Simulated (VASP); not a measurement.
# Hf7NO16 (a cell with a defect) in VASP: a series of runs

Hf7NO16 (a cell with a defect) is run at these levels: r2SCAN, PBE; tasks: single point.

Everything below comes from runs of VASP 6.6.1. Logs are shortened: lines on timing, memory, paths and dates and some standing lists are left out, and cuts for length are marked.

## 1. The cell of the first run

The cell holds a defect, 24 atoms: a = 7.192 Å, b = 7.352 Å, c = 7.330 Å, α = 58.66°, β = 60.82°, γ = 60.52°.

## 2. Single point, r2SCAN

Input file POSCAR:

```
Hf7NO16
1.0
    0.0000000000      5.0697034780      5.1017273329
    5.2943205230      0.0000000000      5.1017273329
    5.2943205230      5.0697034780      0.0000000000
Hf N O
7 1 16
Direct
    0.2480682665     -0.0021475172      0.0309283375
    0.2751234890      0.4711200898      1.0073138630
    0.7969647057      0.9638629201      0.5000187524
    0.1923255010      0.0435466351      0.5134060545
    0.7364692118      0.5056720087     -0.0112098402
    0.2432766755      0.4837357086      0.4626815596
    0.7607913383      1.0160609263      0.9607184186
    0.5726573160      0.6385793411      0.4717312545
    0.0528644122      0.3366355411      0.0334829415
    0.5420881924      0.7830902512      0.5396873999
    0.4591321960      0.5042945174      0.6038710825
    0.9158630044      0.9696247461      0.1620257744
    0.1281874472      0.3833284010      0.3396592252
    0.6219567278      0.8684904531      0.8669386544
    0.3592902347      0.6432258113      0.1130910455
    0.8563176920      0.1373695313      0.6080578520
    0.1518643778      0.8521040919      0.3997108082
    0.6294656023      0.3533085111      0.9149882417
    0.4128714229      0.0812738429      0.1432854959
    0.9143138551      0.5932753953      0.6573412389
    0.2252085483      0.1462158905      0.7113323038
    0.6946074403      0.6432279011      0.2794159908
    0.0906491502      0.7834155853      0.8477308571
    0.5740833351      0.2598133730      0.3668635263
```

Input file INCAR.step1:

```
PREC = Accurate
ENCUT = 580
ISMEAR = -1
SIGMA = 0.01
LREAL = F
LASPH = T
NELM = 120
NELECT = 170.0
NBANDS = 104
GGA = PE
ALGO = Normal
EDIFF = 1E-5
LWAVE = T
LCHARG = F
GGA_COMPAT = F
```

Input file INCAR.step2:

```
PREC = Accurate
ENCUT = 580
EDIFF = 1E-6
ISMEAR = -1
SIGMA = 0.01
LREAL = F
LASPH = T
NELM = 120
ALGO = Normal
ISIF = 2
LWAVE = F
LCHARG = T
METAGGA = R2SCAN
LMIXTAU = T
LELF = T
LVHAR = T
NELECT = 170.0
NBANDS = 104
ISTART = 1
GGA_COMPAT = F
```

Input file KPOINTS:

```
Automatic mesh
0
Gamma
  1 1 1
  0.25 0.25 0.25
```

Potentials or basis: VASP PAW PBE potentials, release 64 (Hf_pv, N, O).

Command:

```console
$ cat potpaw_PBE.64/Hf_pv/POTCAR potpaw_PBE.64/N/POTCAR potpaw_PBE.64/O/POTCAR > POTCAR
$ cp INCAR.step1 INCAR
$ mpirun -np 1 vasp_std > vasp.out
$ cp INCAR.step2 INCAR
$ mpirun -np 1 vasp_std > vasp.out
```

OUTCAR:

```text
PREC = Accurate
   ENCUT = 580
   EDIFF = 1E-6
   ISMEAR = -1
   LREAL = F
   LASPH = T
   NELM = 120
   ISIF = 2
   METAGGA = R2SCAN
   NELECT = 170.0
   ISTART = 1

 ion  position               nearest neighbor table
   1  0.248  0.998  0.031-  21 2.06  15 2.14  19 2.16  12 2.17   9 2.18  17 2.20  14 2.26   3 3.38
                             6 3.45   2 3.49   7 3.53   4 3.54   5 3.62   7 3.71   5 3.74   6 3.83
   2  0.275  0.471  0.007-  13 2.00  23 2.03  18 2.11   9 2.15  15 2.19  19 2.32  11 2.51   6 3.28
                             5 3.38   4 3.40   7 3.47   1 3.49   5 3.82   4 3.87   1 3.87
   3  0.797  0.964  0.500-  24 2.03  16 2.09  17 2.11  12 2.18  20 2.21  14 2.22  10 2.59   4 3.23
                             1 3.38   5 3.43   6 3.44   7 3.47   5 3.80
   4  0.192  0.044  0.513-  16 2.00  13 2.05  21 2.09  17 2.15  23 2.23  10 2.32  19 2.33   3 3.23
                             7 3.23   6 3.24   2 3.40   1 3.54   1 3.83   2 3.87
   5  0.736  0.506  0.989-  18 2.01  20 2.03   9 2.09  14 2.16  15 2.25  24 2.45  22 2.64   2 3.38
                             3 3.43   6 3.56   1 3.62   7 3.63   1 3.74   7 3.74   3 3.80   6 3.81
   6  0.243  0.484  0.463-  13 2.02  20 2.08  15 2.10  24 2.14  21 2.21  17 2.29  11 2.34   4 3.24
                             2 3.28   3 3.44   1 3.45   5 3.56   5 3.81   1 3.83
   7  0.761  0.016  0.961-  12 2.06  18 2.07  16 2.10  19 2.12  23 2.19  14 2.27  22 2.60   4 3.23
                             3 3.47   2 3.47   1 3.53   5 3.63   1 3.71   5 3.74
   8  0.573  0.639  0.472-  22 1.24  11 1.27  10 1.28
   9  0.053  0.337  0.033-   5 2.09   2 2.15   1 2.18
  10  0.542  0.783  0.540-   8 1.28   4 2.32   3 2.59
  11  0.459  0.504  0.604-   8 1.27   6 2.34   2 2.51
  12  0.916  0.970  0.162-   7 2.06   1 2.17   3 2.18
  13  0.128  0.383  0.340-   2 2.00   6 2.02   4 2.05
  14  0.622  0.868  0.867-   5 2.16   3 2.22   1 2.26   7 2.27
  15  0.359  0.643  0.113-   6 2.10   1 2.14   2 2.19   5 2.25
  16  0.856  0.137  0.608-   4 2.00   3 2.09   7 2.10
  17  0.152  0.852  0.400-   3 2.11   4 2.15   1 2.20   6 2.29
  18  0.629  0.353  0.915-   5 2.01   7 2.07   2 2.11
  19  0.413  0.081  0.143-   7 2.12   1 2.16   2 2.32   4 2.33
  20  0.914  0.593  0.657-   5 2.03   6 2.08   3 2.21
  21  0.225  0.146  0.711-   1 2.06   4 2.09   6 2.21
  22  0.695  0.643  0.279-   8 1.24   7 2.60   5 2.64
  23  0.091  0.783  0.848-   2 2.03   7 2.19   4 2.23
  24  0.574  0.260  0.367-   3 2.03   6 2.14   5 2.45

  LATTYP: Found a face centered orthorhombic cell.
 ALAT       =    10.1394069560
 B/A-ratio  =     1.0063167116
 C/A-ratio  =     1.0443057559

  Lattice vectors:

 A1 = (  -5.2943205230,   0.0000000000,  -5.1017273329)
 A2 = (  -5.2943205230,   5.0697034780,   0.0000000000)
 A3 = (   0.0000000000,   5.0697034780,  -5.1017273329)

Analysis of symmetry for initial positions (statically):
=====================================================================
 Subroutine PRICEL returns:
 Original cell was already a primitive cell.

 Routine SETGRP: Setting up the symmetry group for a
 face centered orthorhombic supercell.

 Subroutine GETGRP returns: Found  1 space group operations
 (whereof  1 operations were pure point group operations)
 out of a pool of  8 trial point group operations.

The static configuration has the point symmetry C_1 .

Analysis of symmetry for dynamics (positions and initial velocities):
=====================================================================
 Subroutine PRICEL returns:
 Original cell was already a primitive cell.

 Routine SETGRP: Setting up the symmetry group for a
 face centered orthorhombic supercell.

 Subroutine GETGRP returns: Found  1 space group operations
 (whereof  1 operations were pure point group operations)
 out of a pool of  8 trial point group operations.

The dynamic configuration has the point symmetry C_1 .

 Subroutine INISYM returns: Found  1 space group operations
 (whereof  1 operations are pure point group operations),
 and found     1 'primitive' translations

----------------------------------------------------------------------------------------

                                     Primitive cell

  volume of cell :     273.8672

  direct lattice vectors                    reciprocal lattice vectors
     0.000000000  5.069703478  5.101727333    -0.094440825  0.098625098  0.098006022
     5.294320523  0.000000000  5.101727333     0.094440825 -0.098625098  0.098006022
     5.294320523  5.069703478  0.000000000     0.094440825  0.098625098 -0.098006022

  length of vectors
     7.192323347  7.352377274  7.330192573     0.168080813  0.168080813  0.168080813

  position of ions in fractional coordinates (direct lattice)
     0.248068266  0.997852483  0.030928338
     0.275123489  0.471120090  0.007313863
     0.796964706  0.963862920  0.500018752
     0.192325501  0.043546635  0.513406055
     0.736469212  0.505672009  0.988790160
     0.243276675  0.483735709  0.462681560
[... 16 lines left out ...]
     0.090649150  0.783415585  0.847730857
     0.574083335  0.259813373  0.366863526

  ion indices of the primitive-cell ions
   primitive index   ion index
                 1           1
                 2           2
                 3           3
                 4           4
                 5           5
                 6           6
[... 16 lines left out ...]
                23          23
                24          24

----------------------------------------------------------------------------------------

 KPOINTS: Automatic mesh

Automatic generation of k-mesh.
 Grid dimensions read from file:
 generate k-points for:    1    1    1

 Generating k-lattice:

  Cartesian coordinates                     Fractional coordinates (reciprocal lattice)
    -0.094440825  0.098625098  0.098006022     1.000000000  0.000000000  0.000000000
     0.094440825 -0.098625098  0.098006022     0.000000000  1.000000000  0.000000000
     0.094440825  0.098625098 -0.098006022     0.000000000  0.000000000  1.000000000

  Length of vectors
     0.168080813  0.168080813  0.168080813

  Shift w.r.t. Gamma in fractional coordinates (k-lattice)
     0.250000000  0.250000000  0.250000000

 Subroutine IBZKPT returns following result:
 ===========================================

 Found      4 irreducible k-points:

 Following reciprocal coordinates:
            Coordinates               Weight
  0.250000  0.250000  0.250000      2.000000
  0.000000 -0.250000  0.000000      2.000000
  0.000000  0.000000 -0.250000      2.000000
 -0.250000  0.000000  0.000000      2.000000
   k-points           NKPTS =      4   k-points in BZ     NKDIM =      4   number of bands    NBANDS=    104
   number of dos      NEDOS =    301   number of ions     NIONS =     24
   total plane-waves  NPLWV = 201600
   dimension x,y,z NGX =    56 NGY =   60 NGZ =   60
   dimension x,y,z NGXF=   112 NGYF=  120 NGZF=  120
   ions per type =               7   1  16
   NGX,Y,Z   is equivalent  to a cutoff of  12.94, 13.57, 13.61 a.u.
   NGXF,Y,Z  is equivalent  to a cutoff of  25.89, 27.13, 27.22 a.u.
 SYSTEM =  unknown system
   PREC   = accura    normal or accurate (medium, high low for compatibility)
   ISTART =      1    job   : 0-new  1-cont  2-samecut
   ICHARG =      0    charge: 1-file 2-atom 10-const
   ISPIN  =      1    spin polarized calculation?
   LNONCOLLINEAR =      F non collinear calculations
   LSORBIT =      F    spin-orbit coupling
   LASPH  =      T    aspherical Exc in radial PAW
   ENCUT  =  580.0 eV  42.63 Ry    6.53 a.u.  14.12 14.44 14.39*2*pi/ulx,y,z
   NELM   =    120;   NELMIN=  2; NELMDL=  0     # of ELM steps
   EDIFF  = 0.1E-05   stopping-criterion for ELM
   LREAL  =      F    real-space projection
   EDIFFG = 0.1E-04   stopping-criterion for IOM
   NSW    =      0    number of steps for IOM
   IBRION =     -1    ionic relax: 0-MD 1-quasi-New 2-CG
   NFREE  =      0    steps in history (QN), initial steepest desc. (CG)
   ISIF   =      2    stress and relaxation
   ISYM   =      2    0-nonsym 1-usesym 2-fastsym
   POTIM  = 0.5000    time-step for ionic-motion
   TEBEG  =    0.0;   TEEND  =   0.0 temperature during run
   PSTRESS=    0.0 pullay stress
   NELECT =     170.0000    total number of electrons
   NUPDOWN=      -1.0000    fix difference up-down
   EMIN   =  10.00;   EMAX   =-10.00  energy-range for DOS
   EFERMI =   0.00;   METHOD = LEGACY
   ISMEAR =    -1;   SIGMA  =   0.01  broadening in eV -4-tet -1-fermi 0-gaus
   EFERMI_NEDOS =   21; number of points for ismear=-14 and -15
   IALGO  =     38    algorithm
   IMIX   =      4    mixing-type and parameters
     AMIX     =   0.40;   BMIX     =  1.00
     AMIX_MAG =   1.60;   BMIX_MAG =  1.00
  volume/ion in A,a.u.               =      11.41        77.01
  Fermi-wavevector in a.u.,A,eV,Ry     =   1.396511  2.639024 26.534679  1.950244
  Thomas-Fermi vector in A             =   2.519858
   LORBIT       =      0    0 simple, 1 ext, 2 COOP (PROOUT), +10 PAW based schemes
   METAGGA = R2SCAN    functional components
   LHFCALC =     F    Hartree Fock is set to
   AEXX    =    0.0000 exact exchange contribution
   IVDW    =     0    specifies the selected vdW correction
   LEPSILON=     F    determine dielectric tensor
   LRPA    =     F    only Hartree local field effects (RPA)
 non-spin polarized calculation
  energy-cutoff  :      580.00
  volume of cell :      273.87
 maximum number of plane-waves:      8698
   NGX = 29   NGY = 29   NGZ = 29

 number of electron     170.0000001 magnetization

 Free energy of the ion-electron system (eV)
  ---------------------------------------------------
  ext. energy  EPLUGINS =         0.00000000
  ---------------------------------------------------
  free energy    TOTEN  =      -502.66852651 eV

  energy without entropy =     -502.66852651  energy(sigma->0) =     -502.66852651

 E-fermi :   3.0126     XC(G=0): -11.9037

 val. band max:        2.6641479255   @ k =   0.0000   0.0000  -0.2500
 cond. band min:       4.6112035107   @ k =  -0.2500   0.0000   0.0000
 fundamental gap:      1.9470555852
 Fermi energy:         3.0125976561

 k-point     1 :       0.2500    0.2500    0.2500
  band No.  band energies     occupation
      1     -28.1684      2.00000
      2     -28.1361      2.00000
      3     -28.0132      2.00000
      4     -27.9938      2.00000
      5     -27.9682      2.00000
      6     -27.9015      2.00000
[... 89 lines left out ...]
     96       8.8013      0.00000
     97       8.8683      0.00000

 k-point     2 :       0.0000   -0.2500    0.0000
  band No.  band energies     occupation
      1     -28.1711      2.00000
      2     -28.1456      2.00000
      3     -28.0198      2.00000
      4     -27.9994      2.00000
      5     -27.9590      2.00000
      6     -27.9099      2.00000
[... 89 lines left out ...]
     96       8.7363      0.00000
     97       8.8567      0.00000

 k-point     3 :       0.0000    0.0000   -0.2500
  band No.  band energies     occupation
      1     -28.1696      2.00000
      2     -28.1364      2.00000
      3     -28.0240      2.00000
      4     -28.0095      2.00000
      5     -27.9671      2.00000
      6     -27.9038      2.00000
[... 89 lines left out ...]
     96       8.7124      0.00000
     97       8.8541      0.00000

 k-point     4 :      -0.2500    0.0000    0.0000
  band No.  band energies     occupation
      1     -28.1892      2.00000
      2     -28.1335      2.00000
      3     -28.0300      2.00000
      4     -28.0048      2.00000
      5     -27.9634      2.00000
      6     -27.8897      2.00000
[... 89 lines left out ...]
     96       8.7371      0.00000
     97       8.8584      0.00000
 [bands above 97 left out]

------------------------ aborting loop because EDIFF is reached ----------------------------------------

  FORCE on cell =-STRESS in cart. coord.  units (eV):
  Direction    XX          YY          ZZ          XY          YZ          ZX
  --------------------------------------------------------------------------------------
  -------------------------------------------------------------------------------------
  Total      -21.9010277    -22.1089873    -14.9001392      3.8407479      2.3633434      2.3496843
  in kB     -128.1253451   -129.3419502    -87.1687624     22.4691351     13.8260267     13.7461182
  external PRESSURE =    -114.8786859 kB  Pullay stress =       0.0000000 kB

 VOLUME and BASIS-vectors are now :
 -----------------------------------------------------------------------------
  energy-cutoff  :      580.00
  volume of cell :      273.87
      direct lattice vectors                 reciprocal lattice vectors
     0.000000000  5.069703478  5.101727333    -0.094440825  0.098625098  0.098006022
     5.294320523  0.000000000  5.101727333     0.094440825 -0.098625098  0.098006022
     5.294320523  5.069703478  0.000000000     0.094440825  0.098625098 -0.098006022

 POSITION                                       TOTAL-FORCE (eV/Angst)
 -----------------------------------------------------------------------------------
      5.44670      1.41443      6.35635         0.079260      0.053146      0.056826
      2.53298      1.43187      3.80713         0.045971      0.115855     -0.140578
      7.75026      6.57532      8.98326         0.063403     -0.000945     -0.013359
      2.94869      3.57785      1.20336         0.172334     -0.376748      0.004933
      7.91216      8.74655      6.33707        -0.308774     -0.101759     -0.144063
      5.01064      3.57900      3.70902        -0.255614     -0.059434     -0.345438
[... 16 lines left out ...]
      8.63581      4.75731      4.45924         0.015293      0.134088      0.030177
      3.31783      4.77032      4.25431        -0.025196      0.021989      0.262510
 -----------------------------------------------------------------------------------
    total drift:                               -0.000328      0.000532     -0.001876

  FREE ENERGIE OF THE ION-ELECTRON SYSTEM (eV)
  ---------------------------------------------------
  free  energy   TOTEN  =      -502.6685265093 eV

  energy  without entropy=     -502.6685265093  energy(sigma->0) =     -502.66852651
```

Wall time 17 min (1 thread of AMD EPYC 7R43 (Zen 3), shared host); peak memory 0.51 GiB.

What came out:

```
Free energy   : -502.6685 eV
Largest force : 0.438 eV/Å
```

Forces in eV/Å, atoms in the order of the input:
```
Hf   0.079  0.053  0.057
Hf   0.046  0.116 -0.141
Hf   0.063 -0.001 -0.013
Hf   0.172 -0.377  0.005
Hf  -0.309 -0.102 -0.144
Hf  -0.256 -0.059 -0.345
Hf   0.070 -0.140  0.200
N    0.106  0.039 -0.021
O    0.039 -0.116  0.036
O   -0.075 -0.129 -0.075
O    0.093 -0.165 -0.022
O    0.091 -0.030 -0.036
O   -0.188  0.283  0.121
O   -0.019  0.157  0.050
O    0.092 -0.048  0.041
O   -0.200  0.338 -0.194
O    0.009  0.000 -0.054
O    0.130  0.146 -0.057
O   -0.035 -0.185  0.120
O    0.190 -0.016  0.268
O   -0.021  0.078 -0.113
O   -0.067  0.001  0.024
O    0.015  0.134  0.030
O   -0.025  0.022  0.263
```

Caveat: the k points lie up to 1.06 Å⁻¹ apart; the cell carries a net charge on a neutralising background, which shifts energy and pressure; the cell is charged against a uniform background, so pressure and absolute levels hang on convention; the standard files for N, O and F lose accuracy on very short bonds; the PAW data sets were made with another functional, which shifts forces and pressure a little; spin-orbit coupling is left out, which moves the levels of the heavy elements.

(Continued in part 2 of 2.)
